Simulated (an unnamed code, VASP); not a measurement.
# Cross-check of CoCu2SnS4 between VASP and the unnamed code, part 2 of 2

One calculation is typed for both programs; each brings its own data sets. How far apart do they land? The cell is taken from a series of runs on this material, whose earlier steps may have relaxed, scaled, displaced or heated it; both programs get it as it stands.

VASP 6.6.1 and the unnamed code.

So far: Set-up; the unnamed code: single point, PBEsol, DFT+U, pair 1.

### Step 3. VASP: single point, PBEsol, DFT+U, pair 1

Level of this step: PBEsol, DFT+U (Co d 3.5 eV, Cu d 6 eV), spin-polarised from a ferromagnetic start; plane waves and PAW (Co, Cu, Sn_d, S) (VASP).

The same cell, functional, mesh and smearing now go to VASP, with its own data sets.

Lines of VASP's logs that name or quote its potential files are left out.

INCAR

```
SYSTEM = CoCu2SnS4
PREC = Accurate
ENCUT = 520
EDIFF = 1E-06
NELM = 200
ISMEAR = -1
SIGMA = 0.1
LREAL = .FALSE.
ALGO = Normal
GGA = PS
NBANDS = 48
ISPIN = 2
MAGMOM = 2.4 0.03 0.03 0.01 0.05 0.05 0.05 0.05
LDAU = .TRUE.
LDAUTYPE = 2
LDAUL = 2 2 -1 -1
LDAUU = 3.5 6 0 0
LDAUJ = 0 0 0 0
LDAUPRINT = 1
LASPH = .TRUE.
LMAXMIX = 4
LORBIT = 11
LWAVE = .FALSE.
LCHARG = .FALSE.
ISIF = 2
GGA_COMPAT = .FALSE.
KPAR = 2
```

POSCAR

```
CoCu2SnS4
1.0
   -2.6978000000      2.6978000000      5.3945000000
    2.6978000000     -2.6978000000      5.3945000000
    2.6978000000      2.6978000000     -5.3945000000
Co Cu Sn S
1 2 1 4
Direct
    0.0000000000      0.0000000000      0.0000000000
    0.7500000000      0.2500000000      0.5000000000
    0.2500000000      0.7500000000      0.5000000000
    0.5000000000      0.5000000000      0.0000000000
    0.3753000000      0.3753000000      0.4842000000
    0.6247000000      0.1089000000      0.0000000000
    0.8911000000      0.8911000000      0.5158000000
    0.1089000000      0.6247000000      0.0000000000
```

KPOINTS

```
Automatic mesh
0
Gamma
8 8 8
0 0 0
```

The projector-augmented-wave data sets are Co, Cu, Sn_d and S (PBE family, release 64).

The run is started by

```sh
$ mpirun -np 2 vasp_std
```

Numbers of over 12 decimals in the logs are rounded to 6 here.

The program printed:

```text
[banner, memory and clock lines left out]
running    2 mpi-ranks, on    1 nodes
 distrk:  each k-point on    1 cores,    2 groups
 distr:  one band on    1 cores,    1 groups

 POSCAR found type information on POSCAR CoCuSnS
 POSCAR found :  4 types and       8 ions
|                                                                             |
|               ----> ADVICE to this user running VASP <----                  |
|                                                                             |
|     You enforced a specific xc type in the INCAR file but a different       |
|     [... a line on the potential file left out ...]
|     I HOPE YOU KNOW WHAT YOU ARE DOING!                                     |
|                                                                             |

 LDA part: xc-table for (Slater+PW92), standard interpolation
 POSCAR, INCAR and KPOINTS ok, starting setup
 FFT: planning ... GRIDC
 FFT: planning ... GRID_SOFT
 FFT: planning ... GRID
 WAVECAR not read
 entering main loop
       N       E                     dE             d eps       ncg     rms          rms(c)
DAV:   1     0.705595707947E+03    0.70560E+03   -0.29280E+04 11632   0.177E+03
DAV:   2     0.924663744385E+02   -0.61313E+03   -0.58209E+03 11352   0.479E+02
DAV:   3    -0.270314543780E+02   -0.11950E+03   -0.11385E+03 12984   0.197E+02
DAV:   4    -0.365748167154E+02   -0.95434E+01   -0.93555E+01 14520   0.564E+01
DAV:   5    -0.370721224807E+02   -0.49731E+00   -0.49649E+00 17312   0.138E+01    0.234E+01
DAV:   6    -0.476376886645E+02   -0.10566E+02   -0.53470E+01 15472   0.123E+02    0.520E+01
DAV:   7    -0.349731652025E+02    0.12665E+02   -0.23701E+01 15384   0.837E+01    0.123E+01
DAV:   8    -0.350195085762E+02   -0.46343E-01   -0.68851E+00 16624   0.437E+01    0.667E+00
DAV:   9    -0.353079617982E+02   -0.28845E+00   -0.14076E+00 15584   0.919E+00    0.354E+00
DAV:  10    -0.353286526286E+02   -0.20691E-01   -0.21584E-01 17632   0.649E+00    0.164E+00
DAV:  11    -0.353239422691E+02    0.47104E-02   -0.93820E-02 19544   0.359E+00    0.779E-01
DAV:  12    -0.353277222383E+02   -0.37800E-02   -0.25972E-02 19752   0.216E+00    0.334E-01
DAV:  13    -0.353295086712E+02   -0.17864E-02   -0.76666E-03 19672   0.962E-01    0.206E-01
DAV:  14    -0.353299055182E+02   -0.39685E-03   -0.18303E-03 16400   0.311E-01    0.131E-01
DAV:  15    -0.353299763082E+02   -0.70790E-04   -0.23358E-04 16496   0.115E-01    0.639E-02
DAV:  16    -0.353299935147E+02   -0.17206E-04   -0.35228E-05 19144   0.996E-02    0.340E-02
DAV:  17    -0.353299961794E+02   -0.26647E-05   -0.19358E-05 16224   0.433E-02    0.185E-02
DAV:  18    -0.353299968040E+02   -0.62468E-06   -0.18652E-06 10064   0.158E-02
   1 F= -.35329997E+02 E0= -.35328045E+02  d E =-.390447E-02  mag=     2.9942
```

Parts of OUTCAR (step 3):

```text
ion  position               nearest neighbor table
   1  0.000  0.000  0.000-   5 2.34   6 2.34   7 2.34   8 2.34
   2  0.750  0.250  0.500-   5 2.29   7 2.29   8 2.29   6 2.29
   3  0.250  0.750  0.500-   5 2.29   6 2.29   7 2.29   8 2.29
   4  0.500  0.500  0.000-   6 2.44   8 2.44   5 2.44   7 2.44
   5  0.375  0.375  0.484-   2 2.29   3 2.29   1 2.34   4 2.44
   6  0.625  0.109  0.000-   2 2.29   3 2.29   1 2.34   4 2.44
   7  0.891  0.891  0.516-   2 2.29   3 2.29   1 2.34   4 2.44
   8  0.109  0.625  0.000-   3 2.29   2 2.29   1 2.34   4 2.44

  LATTYP: Found a body centered tetragonal cell.
 ALAT       =     5.3956000000
 C/A-ratio  =     1.9995922604

 Subroutine GETGRP returns: Found  8 space group operations
 (whereof  8 operations were pure point group operations)

The static configuration has the point symmetry D_2d.

 Found     59 irreducible k-points:

   k-points           NKPTS =     59   k-points in BZ     NKDIM =     59   number of bands    NBANDS=     48

   dimension x,y,z NGX =    50 NGY =   50 NGZ =   50
   dimension x,y,z NGXF=   100 NGYF=  100 NGZF=  100

   ENCUT  =  520.0 eV  38.22 Ry    6.18 a.u.  12.29 12.29 12.29*2*pi/ulx,y,z

   NELECT =      69.0000    total number of electrons

 k-points in reciprocal lattice and weights: Automatic mesh
   0.00000000  0.00000000  0.00000000       0.002
   0.12500000  0.00000000  0.00000000       0.016
   0.25000000  0.00000000  0.00000000       0.016
   0.37500000  0.00000000  0.00000000       0.016
   0.50000000  0.00000000  0.00000000       0.008
   0.12500000  0.12500000  0.00000000       0.016
   0.25000000  0.12500000  0.00000000       0.031
   0.37500000  0.12500000  0.00000000       0.031
   0.50000000  0.12500000  0.00000000       0.031
[...]
-0.37500000 -0.37500000  0.37500000       0.004
   0.50000000  0.50000000  0.50000000       0.002

atom =   1  type =  1  l = 2

 onsite density matrix

spin component  1

  0.9654  0.0000  0.0000  0.0000  0.0000
  0.0000  0.9672 -0.0000  0.0000  0.0000
  0.0000 -0.0000  0.9434  0.0000 -0.0000
  0.0000  0.0000  0.0000  0.9672  0.0000
  0.0000  0.0000 -0.0000  0.0000  0.9534

spin component  2

  0.1619  0.0000  0.0000 -0.0000 -0.0000
  0.0000  0.1685  0.0000  0.0000 -0.0000
  0.0000  0.0000  0.9227  0.0000  0.0000
 -0.0000  0.0000  0.0000  0.1685  0.0000
 -0.0000 -0.0000  0.0000  0.0000  0.9415

 occupancies and eigenvectors

  o =  0.1619  v =  0.0000  0.0000  0.0000  0.0000  0.0000  1.0000  0.0000  0.0000  0.0000  0.0000      0.0000  0.0000  0.0000  0.0000  0.0000  0.0000  0.0000  0.0000  0.0000  0.0000
[...]
o =  0.9463  v =  0.0000  0.0000  0.0000  0.0000  0.0000  0.0000  0.0000  1.0000  0.0000  0.0000      0.0000  0.0000  0.0000  0.0000  0.0000  0.0000  0.0000  0.0000  0.0000  0.0000
  o =  0.9469  v =  0.0000  0.0000  0.0000  0.0000  0.0000  0.0000 -0.0006 -0.0000  1.0000  0.0000      0.0000  0.0000  0.0000  0.0000  0.0000  0.0000  0.0000  0.0000  0.0000  0.0000
  o =  0.9469  v =  0.0000  0.0000  0.0000  0.0000  0.0000  0.0000 -1.0000  0.0000 -0.0006  0.0000      0.0000  0.0000  0.0000  0.0000  0.0000  0.0000  0.0000  0.0000  0.0000  0.0000
  o =  0.9495  v = -0.0000  0.0000  1.0000 -0.0000  0.0000  0.0000  0.0000  0.0000  0.0000  0.0000      0.0000  0.0000  0.0000  0.0000  0.0000  0.0000  0.0000  0.0000  0.0000  0.0000
  o =  0.9543  v =  0.0000 -1.0000  0.0000 -0.0005 -0.0000  0.0000  0.0000  0.0000  0.0000  0.0000      0.0000  0.0000  0.0000  0.0000  0.0000  0.0000  0.0000  0.0000  0.0000  0.0000
  o =  0.9543  v =  0.0000 -0.0005  0.0000  1.0000 -0.0000  0.0000  0.0000  0.0000  0.0000  0.0000      0.0000  0.0000  0.0000  0.0000  0.0000  0.0000  0.0000  0.0000  0.0000  0.0000
  o =  0.9559  v = -0.9091 -0.0000 -0.0000 -0.0000 -0.4166  0.0000  0.0000  0.0000  0.0000  0.0000      0.0000  0.0000  0.0000  0.0000  0.0000  0.0000  0.0000  0.0000  0.0000  0.0000

 average (electrostatic) potential at core
       1 -83.8971       2 -63.5246       3 -63.5246       4-102.2503       5 -86.6138
       6 -86.6138       7 -86.6138       8 -86.6138

 E-fermi :   5.3061

 spin component 1
 k-point     1 :       0.0000    0.0000    0.0000
  band No.  band energies     occupation
    ...
     32       2.7033      1.00000
     33       2.9186      1.00000
     34       4.9908      0.95904
     35       5.0246      0.94353
     36       5.0246      0.94353
     37       5.6334      0.03653
     38       7.2521      0.00000
     39       8.6544      0.00000
     40       9.0118      0.00000
     41       9.0118      0.00000
    ...

 k-point     2 :       0.1250    0.0000    0.0000
  band No.  band energies     occupation
    ...
     32       2.7984      1.00000
     33       3.0931      1.00000
     34       4.5052      0.99967
     35       4.8758      0.98666
     36       4.9351      0.97612
     37       6.0733      0.00047
     38       7.4896      0.00000
     39       8.7059      0.00000
     40       8.8996      0.00000
     41       9.0233      0.00000
    ...

 k-point     3 :       0.2500    0.0000    0.0000
  band No.  band energies     occupation
    ...
     32       3.1302      1.00000
     33       3.4295      1.00000
     34       3.8439      1.00000
     35       4.4739      0.99976
     36       4.7513      0.99612
     37       6.5656      0.00000
     38       8.1230      0.00000
     39       8.4268      0.00000
     40       8.7413      0.00000
     41       9.4228      0.00000
    ...

 k-point     4 :       0.3750    0.0000    0.0000
  band No.  band energies     occupation
    ...
     32       3.3414      1.00000
     33       3.5119      1.00000
     34       3.6905      1.00000
     35       3.9580      1.00000
     36       4.4747      0.99975
     37       6.8679      0.00000
     38       8.4641      0.00000
     39       8.6217      0.00000
     40       8.9610      0.00000
     41       9.8275      0.00000
    ...

 k-point     5 :       0.5000    0.0000    0.0000
  band No.  band energies     occupation
    ...
     32       3.1954      1.00000
     33       3.4148      1.00000
     34       3.6548      1.00000
     35       3.9731      1.00000
     36       4.2100      0.99998
     37       6.9867      0.00000
     38       8.5136      0.00000
     39       8.7883      0.00000
     40       9.4433      0.00000
     41      10.0076      0.00000
    ...

 k-point     6 :       0.1250    0.1250    0.0000
  band No.  band energies     occupation
    ...
     32       2.8055      1.00000
     33       3.2641      1.00000
     34       3.9974      1.00000
     35       4.8476      0.98990
     36       4.8812      0.98593
     37       6.2598      0.00007
     38       7.7062      0.00000
     39       8.4642      0.00000
     40       8.7224      0.00000
     41       9.1394      0.00000
    ...

  Total       -1.5657025     -1.5657025     -1.8000890      0.0000000      0.0000000      0.0000000
  in kB      -15.9730969    -15.9730969    -18.3642782      0.0000000      0.0000000      0.0000000
  external PRESSURE =     -16.7701574 kB  Pullay stress =       0.0000000 kB

  energy-cutoff  :      520.00
  volume of cell :      157.05
      direct lattice vectors                 reciprocal lattice vectors
    -2.697800000  2.697800000  5.394500000     0.000000000  0.185336200  0.092686996
     2.697800000 -2.697800000  5.394500000     0.185336200  0.000000000  0.092686996
     2.697800000  2.697800000 -5.394500000     0.185336200  0.185336200  0.000000000

 POSITION                                       TOTAL-FORCE (eV/Angst)
 -----------------------------------------------------------------------------------
      0.00000      0.00000      0.00000         0.000000     -0.000000      0.000000
      0.00000      2.69780      2.69725         0.000000     -0.000000      0.000000
      2.69780      0.00000      2.69725         0.000000      0.000000      0.000000
      0.00000      0.00000      5.39450         0.000000      0.000000      0.000000
      1.30627      1.30627      1.43709        -0.150680     -0.150680     -0.120366
     -1.39153      1.39153      3.95741        -0.150680      0.150680      0.120366
      1.39153      1.39153      6.83159         0.150680      0.150680     -0.120366
      1.39153     -1.39153      3.95741         0.150680     -0.150680      0.120366
 -----------------------------------------------------------------------------------
    total drift:                               -0.000004     -0.000004     -0.000004

  FREE ENERGIE OF THE ION-ELECTRON SYSTEM (eV)
  ---------------------------------------------------
  free  energy   TOTEN  =       -35.3299968040 eV

  energy  without entropy=      -35.3260923339  energy(sigma->0) =      -35.32804457

 total charge
# of ion       s       p       d       tot
------------------------------------------
    1        0.380   0.386   7.138   7.904
    2        0.364   0.371   9.449  10.184
    3        0.364   0.371   9.449  10.184
    4        1.096   1.106  10.104  12.306
    5        1.322   2.368   0.000   3.690
    6        1.322   2.368   0.000   3.690
    7        1.322   2.368   0.000   3.690
    8        1.322   2.368   0.000   3.690
--------------------------------------------------
tot          7.492  11.707  36.139  55.339

 magnetization (x)
# of ion       s       p       d       tot
------------------------------------------
    1        0.019   0.044   2.433   2.495
    2        0.002   0.004   0.033   0.039
    3        0.002   0.004   0.033   0.039
    4        0.002   0.009   0.006   0.017
    5        0.005   0.043   0.000   0.048
    6        0.005   0.043   0.000   0.048
    7        0.005   0.043   0.000   0.048
    8        0.005   0.043   0.000   0.048
--------------------------------------------------
tot          0.045   0.233   2.506   2.784

[... 6 further parts left out ...]
```

The run ends at a pressure of -1.68 GPa, with forces up to 0.24 eV/Å.

### Step 4. Side by side

Known differences besides the potentials themselves: VASP starts from the moments at which the unnamed code ended; U acts on the PAW sphere in VASP and on atomic orbitals in the unnamed code, so only states and trends compare; the data sets hold 93 valence electrons in the unnamed code (on its default PAW (the set named soft_2) files) and 69 in VASP; the cutoff is 420 eV in the unnamed code and 520 eV in VASP; the unnamed code makes its cores anew for this functional, VASP keeps those of its PBE data sets; site moments are counted in spheres of each program's own size. Total energies have different zeros and are not compared.

The two programs side by side:

```tsv
quantity	unnamed code	VASP	difference
total moment (μB)	3.00	2.99	0.00
moment on Co1 (μB)	2.40	2.50	-0.09
```

### Step 5. The unnamed code: single point, PBEsol, DFT+U, pair 2

With cell and atoms fixed, the geometry can't cause a difference; cores, projectors, grids and the points listed under the comparison can.

The cell is taken from a series of runs on this material, whose earlier steps may have relaxed, scaled, displaced or heated it; both programs get it as it stands.

input.yaml

```yaml
crystal:
  lattice:
    - [-2.6978, 2.6978, 5.3945]
    - [2.6978, -2.6978, 5.3945]
    - [2.6978, 2.6978, -5.3945]
  atoms:
    - { symbol: Co, position: [0.0, 0.0, 0.0], spin: 3.0 }
    - { symbol: Cu, position: [0.75, 0.25, 0.5], spin: 1.0 }
    - { symbol: Cu, position: [0.25, 0.75, 0.5], spin: 1.0 }
    - { symbol: Sn, position: [0.5, 0.5, 0.0] }
    - { symbol: S, position: [0.3753, 0.3753, 0.4842] }
    - { symbol: S, position: [0.6247, 0.1089, 0.0] }
    - { symbol: S, position: [0.8911, 0.8911, 0.5158] }
    - { symbol: S, position: [0.1089, 0.6247, 0.0] }
magnetization:
  spin_polarized: true
kpoints:
  mp_grid: { grid: [8, 8, 8] }
hamiltonian:
  xc: pbesol
  hubbard:
    occupation_matrices:
      a0_more:
        matrix:
          - [0.9881, 0.0, 0.0, 0.0, 0.0]
          - [0.0, 0.9904, 0.0, 0.0, 0.0]
          - [0.0, 0.0, 0.9904, 0.0, 0.0]
          - [0.0, 0.0, 0.0, 0.9942, 0.0]
          - [0.0, 0.0, 0.0, 0.0, 0.9924]
      a0_less:
        matrix:
          - [0.9737, -0.0002, -0.0002, 0.0, 0.0006]
          - [-0.0002, 0.1848, 0.0029, 0.0002, 0.0]
          - [-0.0002, 0.0029, 0.1848, -0.0002, 0.0]
          - [0.0, 0.0002, -0.0002, 0.9873, 0.0]
          - [0.0006, 0.0, 0.0, 0.0, 0.1832]
      a1_more:
        matrix:
          - [0.9914, 0.0, -0.0008, 0.0, 0.0]
          - [0.0, 0.9855, 0.0, 0.001, -0.0019]
          - [-0.0008, 0.0, 0.9854, -0.0001, 0.0009]
          - [0.0, 0.001, -0.0001, 0.9875, -0.0027]
          - [0.0, -0.0019, 0.0009, -0.0027, 0.981]
      a1_less:
        matrix:
          - [0.9914, 0.0, 0.0008, 0.0, 0.0]
          - [0.0, 0.9855, 0.0, -0.001, 0.0019]
          - [0.0008, 0.0, 0.9854, 0.0001, -0.0009]
          - [0.0, -0.001, 0.0001, 0.9875, -0.0027]
          - [0.0, 0.0019, -0.0009, -0.0027, 0.981]
      a2_more:
        matrix:
          - [0.9914, -0.0008, 0.0, 0.0, 0.0]
          - [-0.0008, 0.9854, 0.0, 0.0001, 0.0009]
          - [0.0, 0.0, 0.9855, -0.001, -0.0019]
          - [0.0, 0.0001, -0.001, 0.9875, 0.0027]
          - [0.0, 0.0009, -0.0019, 0.0027, 0.981]
      a2_less:
        matrix:
          - [0.9914, 0.0008, 0.0, 0.0, 0.0]
          - [0.0008, 0.9854, 0.0, -0.0001, -0.0009]
          - [0.0, 0.0, 0.9855, 0.001, 0.0019]
          - [0.0, -0.0001, 0.001, 0.9875, 0.0027]
          - [0.0, -0.0009, 0.0019, 0.0027, 0.981]
    sites:
      - { site: 0, l: d, u_eff: 3.5, starting_ns: [{ spin: up, occupation_matrix: a0_more }, { spin: down, occupation_matrix: a0_less }] }
      - { site: 1, l: d, u_eff: 6.0, starting_ns: [{ spin: up, occupation_matrix: a1_more }, { spin: down, occupation_matrix: a1_less }] }
      - { site: 2, l: d, u_eff: 6.0, starting_ns: [{ spin: up, occupation_matrix: a2_more }, { spin: down, occupation_matrix: a2_less }] }
    projectors: ortho-atomic
scf:
  occupations: { method: fermi_dirac, width: 0.1 }
  lower_state_search: "off"
checkpoint:
  write: ground.run
  compress: false
  write_wavefunctions: false
  write_every: 100000
```

The run is started by

```sh
$ dft run input.yaml --threads 4 --pin off --max-ram 8192MiB --backend cpu --events-out ev --progress --plain --runs-dir out
```

The program printed:

```text
[...]
--- Specified on-site occupations, and those of the state reported ---
  electrons in the specified blocks: 27.1925 specified, 27.1885 found
  site 2 (l=d) ↑: largest change of an orbital's occupation 0.0055; electrons 4.9308 specified, 4.9400 found; spectral distance 0.0043
[...]
site 1 (l=d) ↓: largest change of an orbital's occupation 0.0051; electrons 4.9308 specified, 4.9220 found; spectral distance 0.0041
[...]
Occupation matrices written to <dir>
[key lines of the parts left out:]
SCF converged after 24 iterations
Magnetization: 2.9957 μB (47.9978 up, 45.0022 down)
Free energy (F): -27760.011754 eV
Fermi energy:    8.317673 eV
```

Run time: 6 min. Hardware: 4 threads of Arm Neoverse N1, shared host; peak memory 2.2 GiB.

### Step 6. VASP: single point, PBEsol, DFT+U, pair 2

The same cell, functional, mesh and smearing now go to VASP, with its own data sets.

INCAR is that of step 3.

POSCAR is that of step 3.

KPOINTS is that of step 3.

The run is started by

```sh
$ mpirun -np 2 vasp_std
```

The program printed:

```text
[banner, memory and clock lines left out]
running    2 mpi-ranks, on    1 nodes
[...]
[... a notice as in an earlier step ...]

 LDA part: xc-table for (Slater+PW92), standard interpolation
 POSCAR, INCAR and KPOINTS ok, starting setup
[...]
entering main loop
       N       E                     dE             d eps       ncg     rms          rms(c)
[... 18 cycles as in an earlier step ...]
   1 F= -.35329997E+02 E0= -.35328045E+02  d E =-.390447E-02  mag=     2.9942
```

From OUTCAR (step 6):

```text
[... 7 parts as in an earlier step ...]

[... 1 further part left out ...]
[key lines of the parts left out:]
E-fermi :   5.3061
```

The run ends at a pressure of -1.68 GPa, with forces up to 0.24 eV/Å.

### Step 7. Comparison

What differs besides the data sets and the points named for the pairs above, as far as they apply: the data sets hold 93 valence electrons in the unnamed code (on its default PAW (the set named soft_2) files) and 69 in VASP. Total energies have different zeros and are not compared.

Both answers:

```tsv
quantity	unnamed code	VASP	difference
total moment (μB)	3.00	2.99	0.00
moment on Co1 (μB)	2.40	2.50	-0.09
```

### Step 8. Summary of results

- difference in total moment (single point, PBEsol, DFT+U, pair 1): 0.0015 μB
- difference in total moment (single point, PBEsol, DFT+U, pair 2): 0.0015 μB

**Reading.** The difference in total moment is 0.0015 μB (single point, PBEsol, DFT+U, pair 1). The data sets hold unlike numbers of valence electrons (93 in the unnamed code and 69 in VASP), so part of the differences may come from the potentials. Pairs 1 and 2 hold one cell, so they aren't independent. How closely two codes agree says nothing of how well the functional describes the real material.

[Lines on the potential files, build, host, timing and source positions are cut from VASP's logs without a mark.]

[Logs are printed without paths, hosts, clocks, repeated set-up lines and the standing remarks that a program may print on its own settings, such as how far it seeks lower states.]

[Hosts, paths, dates, database ids (printed as entryN), source tags and the programs' standing remarks are cut or masked in the printed files.]

[VASP runs that did not converge can be left out without a line of their own.]
